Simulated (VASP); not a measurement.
# Li3Au (P1) in VASP: further runs

Runs on Li3Au. Level: r2SCAN. Tasks: single point.

Program: VASP 6.6.1. These are calculated values, not measurements. Logs are shortened: lines on timing, memory, paths and dates and some standing lists are left out, and cuts for length are marked.

### 1 The cell of the first run

The typed cell holds 4 atoms: a = 4.704 Å, b = 4.862 Å, c = 4.780 Å, α = 130.13°, β = 129.70°, γ = 74.17°.

### 2 Single point, r2SCAN

File POSCAR:

```
Li3Au
1.0
   -2.0158090755      1.9711537501      3.7659524090
    2.0809401605     -2.0909334493      3.8645076007
    1.9844115798      2.0595259702     -3.8297956475
Li Au
3 1
Direct
    0.7148900000      0.2585300000      0.5141200000
    0.2941800000      0.7614000000      0.5547700000
    0.5225000000      0.5112300000      0.0164400000
    0.9750100000      0.9697700000      0.9578400000
```

File INCAR.step1:

```
PREC = Accurate
ENCUT = 520
ISMEAR = -1
SIGMA = 0.1
LREAL = False
LASPH = True
NELM = 100
NBANDS = 18
GGA = PE
ALGO = Normal
EDIFF = 1E-4
LWAVE = True
LCHARG = False
```

File INCAR.step2:

```
PREC = Accurate
ENCUT = 520
EDIFF = 1E-7
ISMEAR = -1
SIGMA = 0.1
LREAL = False
LASPH = True
NELM = 100
ALGO = Normal
ISIF = 2
LWAVE = False
LCHARG = False
METAGGA = R2SCAN
LMIXTAU = True
NBANDS = 18
ISTART = 1
```

File KPOINTS:

```
Automatic mesh
0
Gamma
  5 4 6
```

Potentials or basis: VASP PAW PBE potentials, release 64 (Li_sv, Au).

Command:

```bash
$ cat potpaw_PBE.64/Li_sv/POTCAR potpaw_PBE.64/Au/POTCAR > POTCAR
$ cp INCAR.step1 INCAR
$ mpirun -np 1 vasp_std > vasp.out
$ cp INCAR.step2 INCAR
$ mpirun -np 1 vasp_std > vasp.out
```

OUTCAR:

```text
PREC = Accurate
   ENCUT = 520
   EDIFF = 1E-7
   ISMEAR = -1
   LREAL = False
   LASPH = True
   NELM = 100
   ISIF = 2
   METAGGA = R2SCAN
   ISTART = 1

 ion  position               nearest neighbor table
   1  0.715  0.259  0.514-   3 2.54   4 2.68   4 2.74   4 2.75   4 2.99
   2  0.294  0.761  0.555-   4 2.52   4 2.71   4 2.95   4 2.97
   3  0.523  0.511  0.016-   1 2.54   4 2.68   4 2.88   4 2.90   4 3.01
   4  0.975  0.970  0.958-   2 2.52   3 2.68   1 2.68   2 2.71   1 2.74   1 2.75   3 2.88   3 2.90
                             2 2.95   2 2.97   1 2.99   3 3.01

  LATTYP: Found a triclinic cell.
 ALAT       =     4.0313075756
 B/A-ratio  =     1.4090903392
 C/A-ratio  =     1.2060013554
 COS(alpha) =     0.0029102514
 COS(beta)  =     0.4459322557
 COS(gamma) =     0.6984788288

  Lattice vectors:

 A1 = (  -0.0313974957,   4.0306797203,  -0.0638432385)
 A2 = (   4.0339542446,   3.9992722412,  -0.0291312853)
 A3 = (  -2.0809401605,   2.0909334493,  -3.8645076007)

Analysis of symmetry for initial positions (statically):
=====================================================================
 Subroutine PRICEL returns:
 Original cell was already a primitive cell.

 Routine SETGRP: Setting up the symmetry group for a
 triclinic supercell.

 Subroutine GETGRP returns: Found  1 space group operations
 (whereof  1 operations were pure point group operations)
 out of a pool of  2 trial point group operations.

The static configuration has the point symmetry C_1 .

Analysis of symmetry for dynamics (positions and initial velocities):
=====================================================================
 Subroutine PRICEL returns:
 Original cell was already a primitive cell.

 Routine SETGRP: Setting up the symmetry group for a
 triclinic supercell.

 Subroutine GETGRP returns: Found  1 space group operations
 (whereof  1 operations were pure point group operations)
 out of a pool of  2 trial point group operations.

The dynamic configuration has the point symmetry C_1 .

 Subroutine INISYM returns: Found  1 space group operations
 (whereof  1 operations are pure point group operations),
 and found     1 'primitive' translations

----------------------------------------------------------------------------------------

                                     Primitive cell

  volume of cell :      62.4931

  direct lattice vectors                    reciprocal lattice vectors
    -2.015809075  1.971153750  3.765952409     0.000780791  0.250241111  0.134975211
     2.080940160 -2.090933449  3.864507601     0.244910022  0.003951431  0.129025255
     1.984411580  2.059525970 -3.829795648     0.247897578  0.250056801  0.001809313

  length of vectors
     4.704394848  4.861762400  4.779840085     0.284322934  0.276846617  0.352114876

  position of ions in fractional coordinates (direct lattice)
     0.714890000  0.258530000  0.514120000
     0.294180000  0.761400000  0.554770000
     0.522500000  0.511230000  0.016440000
     0.975010000  0.969770000  0.957840000

  ion indices of the primitive-cell ions
   primitive index   ion index
                 1           1
                 2           2
                 3           3
                 4           4

----------------------------------------------------------------------------------------

 KPOINTS: Automatic mesh

Automatic generation of k-mesh.
 Grid dimensions read from file:
 generate k-points for:    5    4    6

 Generating k-lattice:

  Cartesian coordinates                     Fractional coordinates (reciprocal lattice)
     0.000156158  0.050048222  0.026995042     0.200000000  0.000000000  0.000000000
     0.061227506  0.000987858  0.032256314    -0.000000000  0.250000000  0.000000000
     0.041316263  0.041676133  0.000301552     0.000000000 -0.000000000  0.166666667

  Length of vectors
     0.056864587  0.069211654  0.058685813

  Shift w.r.t. Gamma in fractional coordinates (k-lattice)
     0.000000000  0.000000000  0.000000000

 Subroutine IBZKPT returns following result:
 ===========================================

 Found     62 irreducible k-points:

 Following reciprocal coordinates:
            Coordinates               Weight
  0.000000  0.000000  0.000000      1.000000
  0.200000 -0.000000  0.000000      2.000000
  0.400000 -0.000000  0.000000      2.000000
  0.000000  0.250000  0.000000      2.000000
  0.200000  0.250000  0.000000      2.000000
  0.400000  0.250000  0.000000      2.000000
[... 16 lines left out ...]
  0.200000  0.500000  0.166667      2.000000
  0.400000  0.500000  0.166667      2.000000
 [... further k-points ...]
   k-points           NKPTS =     62   k-points in BZ     NKDIM =     62   number of bands    NBANDS=     18
   number of dos      NEDOS =    301   number of ions     NIONS =      4
   total plane-waves  NPLWV =  46656
   dimension x,y,z NGX =    36 NGY =   36 NGZ =   36
   dimension x,y,z NGXF=    72 NGYF=   72 NGZF=   72
   ions per type =               3   1
   NGX,Y,Z   is equivalent  to a cutoff of  12.72, 12.31, 12.52 a.u.
   NGXF,Y,Z  is equivalent  to a cutoff of  25.44, 24.62, 25.04 a.u.
 SYSTEM =  unknown system
   PREC   = accura    normal or accurate (medium, high low for compatibility)
   ISTART =      1    job   : 0-new  1-cont  2-samecut
   ICHARG =      0    charge: 1-file 2-atom 10-const
   ISPIN  =      1    spin polarized calculation?
   LNONCOLLINEAR =      F non collinear calculations
   LSORBIT =      F    spin-orbit coupling
   LASPH  =      T    aspherical Exc in radial PAW
   ENCUT  =  520.0 eV  38.22 Ry    6.18 a.u.   8.75  9.04  8.89*2*pi/ulx,y,z
   NELM   =    100;   NELMIN=  2; NELMDL=  0     # of ELM steps
   EDIFF  = 0.1E-06   stopping-criterion for ELM
   LREAL  =      F    real-space projection
   EDIFFG = 0.1E-05   stopping-criterion for IOM
   NSW    =      0    number of steps for IOM
   IBRION =     -1    ionic relax: 0-MD 1-quasi-New 2-CG
   NFREE  =      0    steps in history (QN), initial steepest desc. (CG)
   ISIF   =      2    stress and relaxation
   ISYM   =      2    0-nonsym 1-usesym 2-fastsym
   POTIM  = 0.5000    time-step for ionic-motion
   TEBEG  =    0.0;   TEEND  =   0.0 temperature during run
   PSTRESS=    0.0 pullay stress
   NELECT =      20.0000    total number of electrons
   NUPDOWN=      -1.0000    fix difference up-down
   EMIN   =  10.00;   EMAX   =-10.00  energy-range for DOS
   EFERMI =   0.00;   METHOD = LEGACY
   ISMEAR =    -1;   SIGMA  =   0.10  broadening in eV -4-tet -1-fermi 0-gaus
   EFERMI_NEDOS =   21; number of points for ismear=-14 and -15
   IALGO  =     38    algorithm
   IMIX   =      4    mixing-type and parameters
     AMIX     =   0.40;   BMIX     =  1.00
     AMIX_MAG =   1.60;   BMIX_MAG =  1.00
  volume/ion in A,a.u.               =      15.62       105.43
  Fermi-wavevector in a.u.,A,eV,Ry     =   1.119801  2.116117 17.061076  1.253954
  Thomas-Fermi vector in A             =   2.256442
   LORBIT       =      0    0 simple, 1 ext, 2 COOP (PROOUT), +10 PAW based schemes
   METAGGA = R2SCAN    functional components
   LHFCALC =     F    Hartree Fock is set to
   AEXX    =    0.0000 exact exchange contribution
   IVDW    =     0    specifies the selected vdW correction
   LEPSILON=     F    determine dielectric tensor
   LRPA    =     F    only Hartree local field effects (RPA)
 non-spin polarized calculation
  energy-cutoff  :      520.00
  volume of cell :       62.49
 maximum number of plane-waves:      1698
   NGX = 17   NGY = 19   NGZ = 17

 number of electron      20.0000000 magnetization

 Free energy of the ion-electron system (eV)
  ---------------------------------------------------
  ext. energy  EPLUGINS =         0.00000000
  ---------------------------------------------------
  free energy    TOTEN  =       -59.18924299 eV

  energy without entropy =      -59.14233354  energy(sigma->0) =      -59.16578827

 E-fermi :   3.5567     XC(G=0):  -9.7557

 val. band max:        3.5387740541   @ k =   0.2000  -0.0000   0.3333
 cond. band min:       3.5776186595   @ k =   0.4000   0.5000   0.3333
 fundamental gap:      0.0388446054
 Fermi energy:         3.5566657670

 k-point     1 :       0.0000    0.0000    0.0000
  band No.  band energies     occupation
      1     -44.2784      2.00000
      2     -44.0628      2.00000
      3     -44.0165      2.00000
      4      -2.7987      2.00000
      5      -1.2870      2.00000
      6      -1.0923      2.00000
[... 10 lines left out ...]
     17      11.6418      0.00000
     18      13.7135      0.00000

 k-point     2 :       0.2000   -0.0000    0.0000
  band No.  band energies     occupation
      1     -44.2776      2.00000
      2     -44.0618      2.00000
      3     -44.0178      2.00000
      4      -2.4044      2.00000
      5      -1.1925      2.00000
      6      -1.0819      2.00000
[... 10 lines left out ...]
     17      12.3745      0.00000
     18      13.0017      0.00000

 k-point     3 :       0.4000   -0.0000    0.0000
  band No.  band energies     occupation
      1     -44.2764      2.00000
      2     -44.0601      2.00000
      3     -44.0202      2.00000
      4      -1.7157      2.00000
      5      -1.2282      2.00000
      6      -0.9560      2.00000
[... 10 lines left out ...]
     17      13.3205      0.00000
     18      14.8178      0.00000

 k-point     4 :       0.0000    0.2500    0.0000
  band No.  band energies     occupation
      1     -44.2770      2.00000
      2     -44.0611      2.00000
      3     -44.0191      2.00000
      4      -2.2757      2.00000
      5      -1.2138      2.00000
      6      -1.0649      2.00000
[... 375 lines left out ...]
      4      -1.6412      2.00000
      5      -1.2091      2.00000
      6      -0.9761      2.00000
[... 10 lines left out ...]
     17      14.3721      0.00000
     18      15.2036      0.00000

 k-point    23 :       0.2000    0.5000    0.1667
  band No.  band energies     occupation
      1     -44.2753      2.00000
      2     -44.0596      2.00000
      3     -44.0216      2.00000
      4      -1.4143      2.00000
      5      -1.1811      2.00000
      6      -1.0325      2.00000
[... 10 lines left out ...]
     17      14.4685      0.00000
     18      16.6121      0.00000

 k-point    24 :       0.4000    0.5000    0.1667
  band No.  band energies     occupation
      1     -44.2749      2.00000
      2     -44.0595      2.00000
      3     -44.0219      2.00000
      4      -1.4071      2.00000
      5      -1.1355      2.00000
      6      -0.9227      2.00000
[... 10 lines left out ...]
     17      13.9728      0.00000
     18      16.0681      0.00000

 [... further k-points ...]
[... 5 lines left out ...]
  --------------------------------------------------------------------------------------
  -------------------------------------------------------------------------------------
  Total       -0.0019134      0.1019105     -0.3918576      0.1512199      0.1501549     -0.3917603
  in kB       -0.0490563      2.6127473    -10.0463097      3.8769228      3.8496203    -10.0438170
  external PRESSURE =      -2.4942062 kB  Pullay stress =       0.0000000 kB

 VOLUME and BASIS-vectors are now :
 -----------------------------------------------------------------------------
  energy-cutoff  :      520.00
  volume of cell :       62.49
      direct lattice vectors                 reciprocal lattice vectors
    -2.015809075  1.971153750  3.765952409     0.000780791  0.250241111  0.134975211
     2.080940160 -2.090933449  3.864507601     0.244910022  0.003951431  0.129025255
     1.984411580  2.059525970 -3.829795648     0.247897578  0.250056801  0.001809313

 POSITION                                       TOTAL-FORCE (eV/Angst)
 -----------------------------------------------------------------------------------
      0.11713      1.92743      1.72236        -0.349181      0.307457      0.341771
      2.09231      0.13040      1.92565        -0.002870     -0.613095     -0.047712
      0.04320     -0.00516      3.88040         0.047694     -0.055813     -0.386996
      1.95335      1.86687      3.75119         0.304358      0.361451      0.092937
 -----------------------------------------------------------------------------------
    total drift:                               -0.019664      0.027609     -0.061767

  FREE ENERGIE OF THE ION-ELECTRON SYSTEM (eV)
  ---------------------------------------------------
  free  energy   TOTEN  =       -59.1892429939 eV

  energy  without entropy=      -59.1423335422  energy(sigma->0) =      -59.16578827
```

Wall time 5 min (1 thread of Intel Xeon Platinum 8488C (Sapphire Rapids), shared host); peak memory 0.25 GiB.

Results:

- Free energy: -59.1892 eV
- Largest force: 0.615 eV/Å
- Band gap on the k mesh: zero (band 10 reaches 6.17 eV, above the bottom of band 11 at 3.06 eV)

Forces on the atoms (eV/Å):
```
Li  -0.349  0.307  0.342
Li  -0.003 -0.613 -0.048
Li   0.048 -0.056 -0.387
Au   0.304  0.361  0.093
```

Levels at points of the mesh, in eV from the Fermi level:
```csv
k point,band 7,band 8,band 9,band 10,band 11,band 12,band 13,band 14
"(0.00, 0.00, 0.00)",-4.56,-4.50,-4.23,2.61,4.20,4.34,5.00,5.82
"(0.00, 0.50, 0.00)",-4.41,-4.27,-3.57,-2.13,2.12,3.08,4.77,6.47
"(0.00, 0.00, 0.50)",-4.29,-3.95,-2.68,-0.84,-0.49,-0.04,3.53,6.07
"(0.00, 0.50, 0.50)",-4.32,-4.25,-3.57,-2.15,1.61,3.74,5.14,6.07
```

Caveat: the k points lie up to 0.43 Å⁻¹ apart; the cutoff is under 1.25 times the usual one of these potentials, so pressure, stress and relaxed cells hold a basis-set (Pulay) error; the PAW data sets were made with another functional, which shifts forces and pressure a little; spin-orbit coupling is left out, which moves the levels of the heavy elements.

### 3 Single point, r2SCAN

This run uses another cell than the first one, of 15.70 Å³/atom, 1.005 times its volume.

File POSCAR:

```
Li3Au
1.0
   -2.0191800000      1.9744500000      3.7722500000
    2.0844200000     -2.0944300000      3.8709700000
    1.9877300000      2.0629700000     -3.8362000000
Li Au
3 1
Direct
    0.7148900000      0.2585300000      0.5141200000
    0.2941800000      0.7614000000      0.5547700000
    0.5225000000      0.5112300000      0.0164400000
    0.9750100000      0.9697700000      0.9578400000
```

File INCAR.step1:

```
SYSTEM = Li3Au
PREC = Accurate
ENCUT = 520
ISMEAR = -1
SIGMA = 0.1
LREAL = .False.
LASPH = .True.
NELM = 80
NBANDS = 18
GGA = PE
ALGO = Normal
EDIFF = 1E-4
LWAVE = .True.
LCHARG = .False.
```

File INCAR.step2:

```
SYSTEM = Li3Au
PREC = Accurate
ENCUT = 520
EDIFF = 1E-6
ISMEAR = -1
SIGMA = 0.1
LREAL = .False.
LASPH = .True.
NELM = 80
ALGO = Normal
ISIF = 2
LWAVE = .False.
LCHARG = .False.
METAGGA = R2SCAN
LMIXTAU = .True.
NBANDS = 18
ISTART = 1
```

File KPOINTS:

```
regular mesh
0
Gamma
  5 4 6
  0 0 0
```

Potentials or basis: VASP PAW PBE potentials, release 64 (Li_sv, Au).

Command:

```bash
$ cat potpaw_PBE.64/Li_sv/POTCAR potpaw_PBE.64/Au/POTCAR > POTCAR
$ cp INCAR.step1 INCAR
$ mpirun -np 1 vasp_std > vasp.out
$ cp INCAR.step2 INCAR
$ mpirun -np 1 vasp_std > vasp.out
```

Wall time 4.2 min (1 thread of Intel Xeon Platinum 8488C (Sapphire Rapids), shared host); peak memory 0.25 GiB.

Results (log left out):

| Item | Value |
| --- | --- |
| Free energy | -59.1893 eV |
| Largest force | 0.606 eV/Å |
| Band gap on the k mesh | zero (band 10 reaches 6.13 eV, above the bottom of band 11 at 3.03 eV) |

Forces on the atoms (eV/Å):
```
Li  -0.347  0.304  0.338
Li  -0.002 -0.604 -0.043
Li   0.052 -0.056 -0.386
Au   0.297  0.356  0.091
```

Levels at points of the mesh, in eV from the Fermi level:
```csv
k point,band 8,band 9,band 10,band 11,band 12,band 13
"(0.00, 0.00, 0.00)",-4.48,-4.22,2.61,4.19,4.33,4.99
"(0.00, 0.50, 0.00)",-4.26,-3.56,-2.12,2.11,3.06,4.76
"(0.00, 0.00, 0.50)",-3.95,-2.68,-0.84,-0.49,-0.03,3.51
"(0.00, 0.50, 0.50)",-4.24,-3.57,-2.14,1.61,3.72,5.12
```

Caveat: the k points lie up to 0.43 Å⁻¹ apart; the cutoff is under 1.25 times the usual one of these potentials, so pressure, stress and relaxed cells hold a basis-set (Pulay) error; the PAW data sets were made with another functional, which shifts forces and pressure a little; spin-orbit coupling is left out, which moves the levels of the heavy elements.
